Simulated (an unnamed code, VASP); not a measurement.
## Cs2InAgCl6: VASP beside the unnamed code

Aim: how closely do two programs agree when they are given the same cell, functional and k mesh? The cell is taken from a series of VASP runs on this material, whose earlier steps may have relaxed, scaled or displaced it; both programs get it as it stands.

Calculated with the unnamed code; plane waves, with VASP 6.6.1 beside it; band structure at r2SCAN, band structure at r2SCAN, DFT+U and band structure at r2SCAN, spin-orbit coupling.

### 1. Set-up

Symmetry: Fm-3m, No. 225, cubic system. The conventional cell has a = 10.469 Å, b = 10.469 Å, c = 10.469 Å, α = 90.00°, β = 90.00°, γ = 90.00°. Nearest to Cs lie 12 Cl at 3.70 Å. Nearest to In lie 6 Cl at 2.54 Å. Nearest to Ag lie 6 Cl at 2.69 Å. Nearest to Cl lie 1 In at 2.54 Å and 1 Ag at 2.69 Å and 4 Cs at 3.70 Å. Farther neighbours and most contacts between anions are not listed.

### 2. The unnamed code: band structure, r2SCAN

The unnamed code runs on its default PAW (the set named soft_2) files.

Levels along a path test the potential and the projectors away from the mesh points.

File input.yaml:

```yaml
crystal:
  lattice:
    - [0.0, 5.2345, 5.2345]
    - [5.2345, 0.0, 5.2345]
    - [5.2345, 5.2345, 0.0]
  atoms:
    - { symbol: Cs, position: [0.75, 0.75, 0.75] }
    - { symbol: Cs, position: [0.25, 0.25, 0.25] }
    - { symbol: In, position: [0.0, 0.0, 0.0] }
    - { symbol: Ag, position: [0.5, 0.5, 0.5] }
    - { symbol: Cl, position: [0.7569838055, 0.7569838055, 0.2430161945] }
    - { symbol: Cl, position: [0.2430161945, 0.2430161945, 0.7569838055] }
    - { symbol: Cl, position: [0.7569838055, 0.2430161945, 0.7569838055] }
    - { symbol: Cl, position: [0.2430161945, 0.7569838055, 0.7569838055] }
    - { symbol: Cl, position: [0.2430161945, 0.7569838055, 0.2430161945] }
    - { symbol: Cl, position: [0.7569838055, 0.2430161945, 0.2430161945] }
hamiltonian:
  xc: r2scan
  pseudopotentials: { kind: paw }
kpoints:
  mp_grid: { grid: [4, 4, 4] }
  band_path:
    path:
      - [0.0, 0.0, 0.0]
      - [0.14286, 0.0, 0.14286]
      - [0.35714, 0.0, 0.35714]
      - [0.5, 0.0, 0.5]
      - [0.5, 0.07143, 0.57143]
      - [0.5, 0.17857, 0.67857]
      - [0.5, 0.25, 0.75]
      - [0.44643, 0.30357, 0.75]
      - [0.41071, 0.33929, 0.75]
      - [0.375, 0.375, 0.75]
      - [0.21429, 0.21429, 0.42857]
      - [0.10714, 0.10714, 0.21429]
      - [0.0, 0.0, 0.0]
      - [0.21429, 0.21429, 0.21429]
      - [0.42857, 0.42857, 0.42857]
      - [0.5, 0.5, 0.5]
      - [0.55357, 0.39286, 0.55357]
      - [0.60714, 0.28571, 0.60714]
      - [0.60714, 0.25, 0.64286]
      - [0.57143, 0.25, 0.67857]
      - [0.51786, 0.25, 0.73214]
      - [0.5, 0.28571, 0.71429]
      - [0.5, 0.35714, 0.64286]
      - [0.5, 0.46429, 0.53571]
      - [0.48214, 0.48214, 0.53571]
      - [0.42857, 0.42857, 0.64286]
      - [0.39286, 0.39286, 0.71429]
      - [0.60714, 0.21429, 0.60714]
      - [0.55357, 0.10714, 0.55357]
      - [0.5, 0.0, 0.5]
    npoints: 1
scf:
  occupations: { method: gaussian, width: 0.03 }
  n_extra_bands: 11
output:
  forces: true
  stress: true
  eigenvalues: true
  write_density: true
  write_potential: true
  elf: true
  volumetric_format: npy
```

On the command line:

```bash
dft run input.yaml --threads 4 --pin off --max-ram 9216MiB --backend cpu --events-out ev --progress --plain --runs-dir out
```

Numbers of over 12 decimals in the logs are rounded to 6 here.

What it wrote:

```text
scf.n_extra_bands = 11 over 46 filled bands (N_el = 92.0): the run solves 57 bands
Engine: dft, aarch64-unknown-linux-gnu
Pseudopotentials: kind: paw
Pseudopotential: Cs, paw, valence charge 9, recommended cutoff 500 eV (meta_gga), Cs.paw
Pseudopotential: In, paw, valence charge 13, recommended cutoff 500 eV (meta_gga), In.paw
Pseudopotential: Ag, paw, valence charge 19, recommended cutoff 500 eV (meta_gga), Ag.paw
Pseudopotential: Cl, paw, valence charge 7, recommended cutoff 500 eV (meta_gga), Cl.paw
Functional definition: r2SCAN
  parameter k0 = 0.174
  parameter k1 = 0.065
  parameter a1 = 4.9479
  exchange = r2scan_x(k0 = k0, k1 = k1, a1 = a1)
  correlation = r2scan_c
Crystal: 10 atoms, lattice volume = 286.850 Å³
Basis set: ecut = 500 eV, 7391 PW (Γ), exchange–correlation on 216×216×216 points (64 copies of the dense FFT grid, shifted against one another)
Bands: 57, of which v1, the nominal top of the filled ones, is band 46 counted from 1 (45 counted from 0)
Symmetry: 48 space group operations
Space group: Fm-3m (ITA 225), of the structure as read, at distance tolerance 6.6e-5 Å
k-points: 8 of 64
Non-local potential: Cs, projectors of the file, l = 0: 3, l = 1: 2, l = 2: 2, l = 3: 2
Non-local potential: In, projectors of the file, l = 0: 2, l = 1: 2, l = 2: 2, l = 3: 2
Non-local potential: Ag, projectors of the file, l = 0: 3, l = 1: 2, l = 2: 2, l = 3: 1
Non-local potential: Cl, projectors of the file, l = 0: 2, l = 1: 2, l = 2: 2
PAW form: soft (Blöchl's): semilocal exchange-correlation on the pseudo side does not see the compensation charge
PAW frozen core: Cs, regenerated for the run's functional (the file was generated under x = pbe(κ = 0.804, μ = 0.219515), c = pbe(β = 0.066725))
PAW frozen core: In, regenerated for the run's functional (the file was generated under x = pbe(κ = 0.804, μ = 0.219515), c = pbe(β = 0.066725))
PAW frozen core: Ag, regenerated for the run's functional (the file was generated under x = pbe(κ = 0.804, μ = 0.219515), c = pbe(β = 0.066725))
PAW frozen core: Cl, regenerated for the run's functional (the file was generated under x = pbe(κ = 0.804, μ = 0.219515), c = pbe(β = 0.066725))
PAW one-centre angular grid: Cs, 302 points (default); XC on 160 Gauss nodes
PAW one-centre angular grid: In, 590 points (default); XC on 289 of its mesh's 2783 points in the sphere
PAW one-centre angular grid: Ag, 590 points (default); XC on 160 Gauss nodes
PAW one-centre angular grid: Cl, 302 points (default); XC on 160 Gauss nodes
Initial density: superposition of atomic densities (neutral atoms: chi_scale 0, normalization atom), corrected by the library's trained network
Initial wavefunctions: pseudopotential atomic-orbital guess
Functional: x = r2scan, c = r2scan; τ floored in thin density (d = 2e-4 eV/Å³)
SCF iter   1: F=—  HF=-31105.524832 eV  |F-HF|=—  |Δ(HF+E_count)|=         —  Δρ=5.98e-3  dr2=8.20e-2  dr2_τ=2.28e-2  ethr=1.77e-3  ⟨swp⟩=8.5  Hψ=2029  notcnv=0  defer=8
preconditioner: auto → Resta (q_TF=auto, 2.257 Å⁻¹)  ε∞=3.1  [insulator: Δε(μ)=1.560 eV  Ē_g=13.795 eV  σ=0.030 eV  W_gap=1.00  n_scr=58 (ndim 8)  ℏωp=20.1 eV  f_vac=0.036  D(μ)=0.00/eV (n_scr^D=0)  ε∞_Penn≈3.1]
SCF iter   2: F=—  HF=-31105.568850 eV  |F-HF|=—  |Δ(HF+E_count)|=   4.40e-2  Δρ=2.90e-3  dr2=1.37e-2  dr2_τ=1.29e-3  ethr=8.91e-5  ⟨swp⟩=3.2  Hψ=925  notcnv=0  defer=35
SCF iter   3: F=—  HF=-31105.567828 eV  |F-HF|=—  |Δ(HF+E_count)|=   1.02e-3  Δρ=9.37e-4  dr2=1.94e-3  dr2_τ=1.27e-4  ethr=1.49e-5  ⟨swp⟩=2.9  Hψ=815  notcnv=0  defer=35
SCF iter   4: F=—  HF=-31105.567727 eV  |F-HF|=—  |Δ(HF+E_count)|=   1.00e-4  Δρ=1.71e-4  dr2=8.23e-5  dr2_τ=1.07e-5  ethr=2.11e-6  ⟨swp⟩=2.1  Hψ=782  notcnv=0  defer=35
SCF iter   5: F=—  HF=-31105.567658 eV  |F-HF|=—  |Δ(HF+E_count)|=   6.89e-5  Δρ=4.81e-5  dr2=7.16e-6  dr2_τ=4.61e-7  ethr=8.95e-8  ⟨swp⟩=2.9  Hψ=754  notcnv=0  defer=35
SCF iter   6: F=—  HF=-31105.567661 eV  |F-HF|=—  |Δ(HF+E_count)|=   2.53e-6  Δρ=1.02e-5  dr2=4.10e-7  dr2_τ=2.29e-8  ethr=7.79e-9  ⟨swp⟩=2.0  Hψ=699  notcnv=0  defer=35
SCF iter   7: F=-31105.567661 eV  HF=-31105.567661 eV  |F-HF|=4.01e-9  |Δ(HF+E_count)|=   7.08e-8  Δρ=2.49e-6  dr2=4.09e-8  dr2_τ=1.58e-9  ethr=1.09e-10  ⟨swp⟩=18.9  Hψ=3891  notcnv=0
SCF 1 converged in 7 iterations: F = -31105.567661 eV  dr2 = 4.09e-8
  greatest PAW one-centre occupation: 1.003 electrons in one spin orbital (limit 2), on the Ag atom at site 3 (counted from 0), in its partial waves of l = 1
NSCF: frozen V_eff on 30 k-points
SCF converged after 7 iterations
Free energy (F): -31105.567661 eV
Harris-Foulkes:  -31105.567661 eV  (|F-HF|=4.01e-9)
Internal energy: -31105.567661 eV  (E = F + TS)
E sigma→0 (E₀):  -31105.567661 eV
Fermi energy:    4.693453 eV
--- Per-component energies (eV) ---
  E_band       = -732.052480
  E_kinetic    = 2024.060972
  E_local      = -7601.694275  (includes V_loc(G=0)·N_el)
  E_nonlocal   = 685.342257
  E_hartree    = 3146.956487
  E_xc         = -1327.538862
  E_vxc        = -1449.802837  (∫ρ·V_xc dr)
  E_paw        = -22301.575919  (= ΣΔE_a)
  E_vpaw       = -764.918552  (= ΣTr[D̂ρ^β])
  E_aug_tail   = 0.000299  (compensation charges beyond the density's cutoff)
  E_vtau       = 81.038704  (kinetic-family band-sum trace: ∫τ·v_τ [+ j·A + Jᵃ·Aᵃ] dr)
  E_ewald      = -5730.856173
  E_core_change = -0.262447  (= ΣΔE_core)
  E_smearing   = -0.000000  (= −TS)
  E_closure    = -0.000000  (closes the sum)
  Σ components = -31105.567661   (vs F -31105.567661, Δ=0.00e0)
--- Forces (eV/Å), atoms counted from 1 ---
  atom   1  Cs     0.00000000    -0.00000000    -0.00000000
  atom   2  Cs     0.00000000     0.00000000     0.00000000
  atom   3  In    -0.00000000     0.00000000    -0.00000000
  atom   4  Ag     0.00000000    -0.00000000    -0.00000000
  atom   5  Cl     0.00000000    -0.00000000     0.12978970
  atom   6  Cl     0.00000000     0.00000000    -0.12978970
  atom   7  Cl    -0.00000000     0.12978970    -0.00000000
  atom   8  Cl     0.12978970     0.00000000    -0.00000000
  atom   9  Cl    -0.00000000    -0.12978970    -0.00000000
  atom  10  Cl    -0.12978970    -0.00000000    -0.00000000
  max |Σ_I F_I| component: 2.78e-17 eV/Å
--- Stress (GPa, compression-positive) ---
        0.278640       0.000000       0.000000
        0.000000       0.278640       0.000000
       -0.000000      -0.000000       0.278640
  P = ⅓ Tr σ = 0.2786 GPa (2.786 kbar)
--- Band table (eV; the first three rows and the last of 8) ---
  k-point 0: bands = [... 42 lower, 2.8305, 2.8305, 3.9475, 3.9475, 5.4389, 9.6920, 9.6920, 9.6920, ... 7 higher]
  k-point 1: bands = [... 42 lower, 2.6722, 2.7349, 3.6633, 3.6633, 6.1486, 9.3414, 10.2556, 10.2850, ... 7 higher]
  k-point 2: bands = [... 42 lower, 2.6224, 2.6224, 3.4070, 3.4070, 7.1010, 8.4963, 10.9447, 10.9796, ... 7 higher]
  k-point 7: bands = [... 42 lower, 2.7537, 2.8718, 3.0702, 3.5392, 7.8564, 9.3970, 11.2753, 11.2753, ... 7 higher]
```

Run time: 14 s. Hardware: 4 threads of Arm Neoverse V1, shared host; peak memory 1.4 GiB; 52 s of CPU time.

### 3. VASP: band structure, r2SCAN

The same cell, functional, mesh and smearing now go to VASP, with its own data sets and cutoff.

Lines of VASP's logs that name or quote its potential files are left out.

File INCAR:

```
SYSTEM = Cs2InAgCl6
PREC = Accurate
ENCUT = 350
EDIFF = 1E-06
NELM = 100
ISMEAR = 0
SIGMA = 0.03
LREAL = .FALSE.
ALGO = Normal
METAGGA = R2SCAN
LASPH = .TRUE.
NBANDS = 66
LORBIT = 11
LWAVE = .FALSE.
LCHARG = .FALSE.
KPAR = 8
NCORE = 2
```

File POSCAR:

```
Cs2InAgCl6
1.0
    0.0000000000      5.2345000000      5.2345000000
    5.2345000000      0.0000000000      5.2345000000
    5.2345000000      5.2345000000      0.0000000000
Cs In Ag Cl
2 1 1 6
Direct
    0.7500000000      0.7500000000      0.7500000000
    0.2500000000      0.2500000000      0.2500000000
    0.0000000000      0.0000000000      0.0000000000
    0.5000000000      0.5000000000      0.5000000000
    0.7569838055      0.7569838055      0.2430161945
    0.2430161945      0.2430161945      0.7569838055
    0.7569838055      0.2430161945      0.7569838055
    0.2430161945      0.7569838055      0.7569838055
    0.2430161945      0.7569838055      0.2430161945
    0.7569838055      0.2430161945      0.2430161945
```

File KPOINTS:

```
Automatic mesh
0
Gamma
4 4 4
0 0 0
```

File KPOINTS_OPT:

```
Line mode
8
Line-mode
Reciprocal
  0.00000000   0.00000000   0.00000000 GAMMA
  0.50000000   0.00000000   0.50000000 X

  0.50000000   0.00000000   0.50000000 X
  0.50000000   0.25000000   0.75000000 W

  0.50000000   0.25000000   0.75000000 W
  0.37500000   0.37500000   0.75000000 K

  0.37500000   0.37500000   0.75000000 K
  0.00000000   0.00000000   0.00000000 GAMMA

  0.00000000   0.00000000   0.00000000 GAMMA
  0.50000000   0.50000000   0.50000000 L

  0.50000000   0.50000000   0.50000000 L
  0.62500000   0.25000000   0.62500000 U

  0.62500000   0.25000000   0.62500000 U
  0.50000000   0.25000000   0.75000000 W

  0.50000000   0.25000000   0.75000000 W
  0.50000000   0.50000000   0.50000000 L

  0.50000000   0.50000000   0.50000000 L
  0.37500000   0.37500000   0.75000000 K

  0.62500000   0.25000000   0.62500000 U
  0.50000000   0.00000000   0.50000000 X
```

The projector-augmented-wave data sets are Cs_sv, In_d, Ag and Cl (PBE family, release 64).

On the command line:

```bash
mpirun -np 16 vasp_std
```

What it wrote:

```text
[banner, memory and clock lines left out]
running   16 mpi-ranks, on    1 nodes
 distrk:  each k-point on    2 cores,    8 groups
 distr:  one band on    2 cores,    1 groups

 POSCAR found type information on POSCAR CsInAgCl
 POSCAR found :  4 types and      10 ions
|                                                                             |
|               ----> ADVICE to this user running VASP <----                  |
|                                                                             |
|     You enforced a specific xc type in the INCAR file but a different       |
|     [... a line on the potential file left out ...]
|     I HOPE YOU KNOW WHAT YOU ARE DOING!                                     |
|                                                                             |

 LDA part: xc-table for (None), standard interpolation
 POSCAR, INCAR and KPOINTS ok, starting setup
 FFT: planning ... GRIDC
 FFT: planning ... GRID_SOFT
 FFT: planning ... GRID
 WAVECAR not read
 entering main loop
       N       E                     dE             d eps       ncg     rms          rms(c)
DAV:   1     0.466381358656E+03    0.46638E+03   -0.28865E+04  1064   0.889E+02
DAV:   2    -0.936112057729E+02   -0.55999E+03   -0.52328E+03  1210   0.237E+02
DAV:   3    -0.165281620859E+03   -0.71670E+02   -0.70597E+02  1286   0.101E+02
DAV:   4    -0.167934964497E+03   -0.26533E+01   -0.26403E+01  1312   0.213E+01
DAV:   5    -0.168058455251E+03   -0.12349E+00   -0.12345E+00  1616   0.440E+00    0.115E+01
DAV:   6    -0.146974600710E+03    0.21084E+02   -0.10308E+01  1390   0.207E+01    0.994E+00
DAV:   7    -0.146817179763E+03    0.15742E+00   -0.12820E+00  1480   0.523E+00    0.606E+00
DAV:   8    -0.146846803820E+03   -0.29624E-01   -0.22582E-01  1418   0.239E+00    0.197E+00
DAV:   9    -0.146863623547E+03   -0.16820E-01   -0.40183E-02  1528   0.977E-01    0.657E-01
DAV:  10    -0.146862587781E+03    0.10358E-02   -0.45607E-03  1436   0.333E-01    0.186E-01
DAV:  11    -0.146862713436E+03   -0.12565E-03   -0.77891E-04  1320   0.125E-01    0.101E-01
DAV:  12    -0.146862773631E+03   -0.60196E-04   -0.77375E-05  1356   0.628E-02    0.457E-02
DAV:  13    -0.146862789896E+03   -0.16264E-04   -0.32712E-05  1416   0.363E-02    0.130E-02
DAV:  14    -0.146862790773E+03   -0.87765E-06   -0.53643E-06  1198   0.902E-03
   1 F= -.14686279E+03 E0= -.14686279E+03  d E =-.183277E-17
 Start KPOINTS_OPT (optional k-point list driver)
k-point batch [1-8\80]
       N       E                     dE             ncg
DAV:   1     0.124298389027E+04   -0.47418E+04     1056
DAV:   2    -0.330469263605E+04   -0.45477E+04     1224
DAV:   3    -0.388285251131E+04   -0.57816E+03     1258
DAV:   4    -0.390464780954E+04   -0.21795E+02     1280
DAV:   5    -0.390560926760E+04   -0.96146E+00     1606
DAV:   6    -0.390562223621E+04   -0.12969E-01     1344
DAV:   7    -0.390562283808E+04   -0.60188E-03     1632
DAV:   8    -0.390562284520E+04   -0.71151E-05     1352
DAV:   9    -0.390562284534E+04   -0.14375E-06      936
[...]
k-point batch [73-80\80]
       N       E                     dE             ncg
DAV:   1     0.115006061374E+04   -0.98819E+04     1056
DAV:   2    -0.335650440570E+04   -0.45066E+04     1224
DAV:   3    -0.390872399177E+04   -0.55222E+03     1266
DAV:   4    -0.392907266080E+04   -0.20349E+02     1336
DAV:   5    -0.392992883934E+04   -0.85618E+00     1592
DAV:   6    -0.392994258325E+04   -0.13744E-01     1448
DAV:   7    -0.392994304999E+04   -0.46674E-03     1616
DAV:   8    -0.392994305807E+04   -0.80766E-05     1448
DAV:   9    -0.392994305822E+04   -0.15135E-06      968
```

Hardware: 16 MPI ranks of AMD EPYC 7R43 (Zen 3), shared host.

Parts of OUTCAR (step 3):

```text
ion  position               nearest neighbor table
   1  0.750  0.750  0.750-
   2  0.250  0.250  0.250-
   3  0.000  0.000  0.000-   5 2.54   6 2.54   7 2.54   8 2.54   9 2.54  10 2.54
   4  0.500  0.500  0.500-   5 2.69   6 2.69   7 2.69   8 2.69   9 2.69  10 2.69
   5  0.757  0.757  0.243-   3 2.54   4 2.69
   6  0.243  0.243  0.757-   3 2.54   4 2.69
   7  0.757  0.243  0.757-   3 2.54   4 2.69
   8  0.243  0.757  0.757-   3 2.54   4 2.69
   9  0.243  0.757  0.243-   3 2.54   4 2.69
  10  0.757  0.243  0.243-   3 2.54   4 2.69

  LATTYP: Found a face centered cubic cell.
 ALAT       =    10.4690000000

 Subroutine GETGRP returns: Found 48 space group operations
 (whereof 48 operations were pure point group operations)

The static configuration has the point symmetry O_h .

 Found      8 irreducible k-points:

   k-points           NKPTS =      8   k-points in BZ     NKDIM =      8   number of bands    NBANDS=     66

   dimension x,y,z NGX =    48 NGY =   48 NGZ =   48
   dimension x,y,z NGXF=    96 NGYF=   96 NGZF=   96

   ENCUT  =  350.0 eV  25.72 Ry    5.07 a.u.  11.29 11.29 11.29*2*pi/ulx,y,z

   NELECT =      84.0000    total number of electrons

 k-points in reciprocal lattice and weights: Automatic mesh
   0.00000000  0.00000000  0.00000000       0.016
   0.25000000  0.00000000  0.00000000       0.125
   0.50000000  0.00000000  0.00000000       0.062
   0.25000000  0.25000000  0.00000000       0.094
   0.50000000  0.25000000  0.00000000       0.375
  -0.25000000  0.25000000  0.00000000       0.188
   0.50000000  0.50000000  0.00000000       0.047
  -0.25000000  0.50000000  0.25000000       0.094

 average (electrostatic) potential at core
       1 -53.5615       2 -53.5615       3-104.8073       4 -80.2702       5 -96.2818
       6 -96.2818       7 -96.2818       8 -96.2818       9 -96.2818      10 -96.2818

 E-fermi :   1.3269

 k-point     1 :       0.0000    0.0000    0.0000
  band No.  band energies     occupation
    ...
     38      -0.0012      2.00000
     39      -0.0012      2.00000
     40      -0.0012      2.00000
     41       1.1509      2.00000
     42       1.1509      2.00000
     43       2.6071      0.00000
     44       6.8744      0.00000
     45       6.8745      0.00000
     46       6.8745      0.00000
     47       6.9061      0.00000
    ...

 k-point     2 :       0.2500    0.0000    0.0000
  band No.  band energies     occupation
    ...
     38      -0.1551      2.00000
     39      -0.1551      2.00000
     40      -0.0965      2.00000
     41       0.8667      2.00000
     42       0.8667      2.00000
     43       3.3203      0.00000
     44       6.5190      0.00000
     45       7.4265      0.00000
     46       7.4659      0.00000
     47       7.4659      0.00000
    ...

 k-point     3 :       0.5000    0.0000    0.0000
  band No.  band energies     occupation
    ...
     38      -0.2175      2.00000
     39      -0.1736      2.00000
     40      -0.1736      2.00000
     41       0.6091      2.00000
     42       0.6091      2.00000
     43       4.2809      0.00000
     44       5.6628      0.00000
     45       8.1206      0.00000
     46       8.1664      0.00000
     47       8.1664      0.00000
    ...

  Total        0.3187555      0.3187555      0.3187555      0.0000000      0.0000000     -0.0000000
  in kB        1.7803796      1.7803796      1.7803796      0.0000000      0.0000000     -0.0000000
  external PRESSURE =       1.7803796 kB  Pullay stress =       0.0000000 kB

  energy-cutoff  :      350.00
  volume of cell :      286.85
      direct lattice vectors                 reciprocal lattice vectors
     0.000000000  5.234500000  5.234500000    -0.095520107  0.095520107  0.095520107
     5.234500000  0.000000000  5.234500000     0.095520107 -0.095520107  0.095520107
     5.234500000  5.234500000  0.000000000     0.095520107  0.095520107 -0.095520107

 POSITION                                       TOTAL-FORCE (eV/Angst)
 -----------------------------------------------------------------------------------
      7.85175      7.85175      7.85175         0.000000      0.000000      0.000000
      2.61725      2.61725      2.61725         0.000000     -0.000000     -0.000000
      0.00000      0.00000      0.00000         0.000000      0.000000      0.000000
      5.23450      5.23450      5.23450         0.000000      0.000000     -0.000000
      5.23450      5.23450      7.92486         0.000000      0.000000      0.115674
      5.23450      5.23450      2.54414         0.000000      0.000000     -0.115674
      5.23450      7.92486      5.23450         0.000000      0.115674      0.000000
      7.92486      5.23450      5.23450         0.115674      0.000000      0.000000
      5.23450      2.54414      5.23450         0.000000     -0.115674      0.000000
      2.54414      5.23450      5.23450        -0.115674      0.000000      0.000000
 -----------------------------------------------------------------------------------
    total drift:                               -0.000000     -0.000000     -0.000000

  FREE ENERGIE OF THE ION-ELECTRON SYSTEM (eV)
  ---------------------------------------------------
  free  energy   TOTEN  =      -146.8627907732 eV

  energy  without entropy=     -146.8627907732  energy(sigma->0) =     -146.86279077

 total charge
# of ion       s       p       d       tot
------------------------------------------
    1        1.861   4.727   0.019   6.608
    2        1.861   4.727   0.019   6.608
    3        0.662   0.571   9.986  11.218
    4        0.195   0.153   9.371   9.719
    5        1.604   3.561   0.000   5.165
    6        1.604   3.561   0.000   5.165
    7        1.604   3.561   0.000   5.165
    8        1.604   3.561   0.000   5.165
    9        1.604   3.561   0.000   5.165
   10        1.604   3.561   0.000   5.165
--------------------------------------------------
tot         14.202  31.544  19.396  65.142

[... 3 further parts left out ...]
```

The run ends at a pressure of 0.18 GPa, with forces up to 0.12 eV/Å.

[end of part 1 of 3]

[Lines on the potential files, build, host, timing and source positions are cut from VASP's logs without a mark.]

[Logs are printed without paths, hosts, clocks, repeated set-up lines and the standing remarks that a program may print on its own settings, such as how far it seeks lower states.]

[Hosts, paths, dates, database ids (printed as entryN), source tags and the programs' standing remarks are cut or masked in the printed files.]
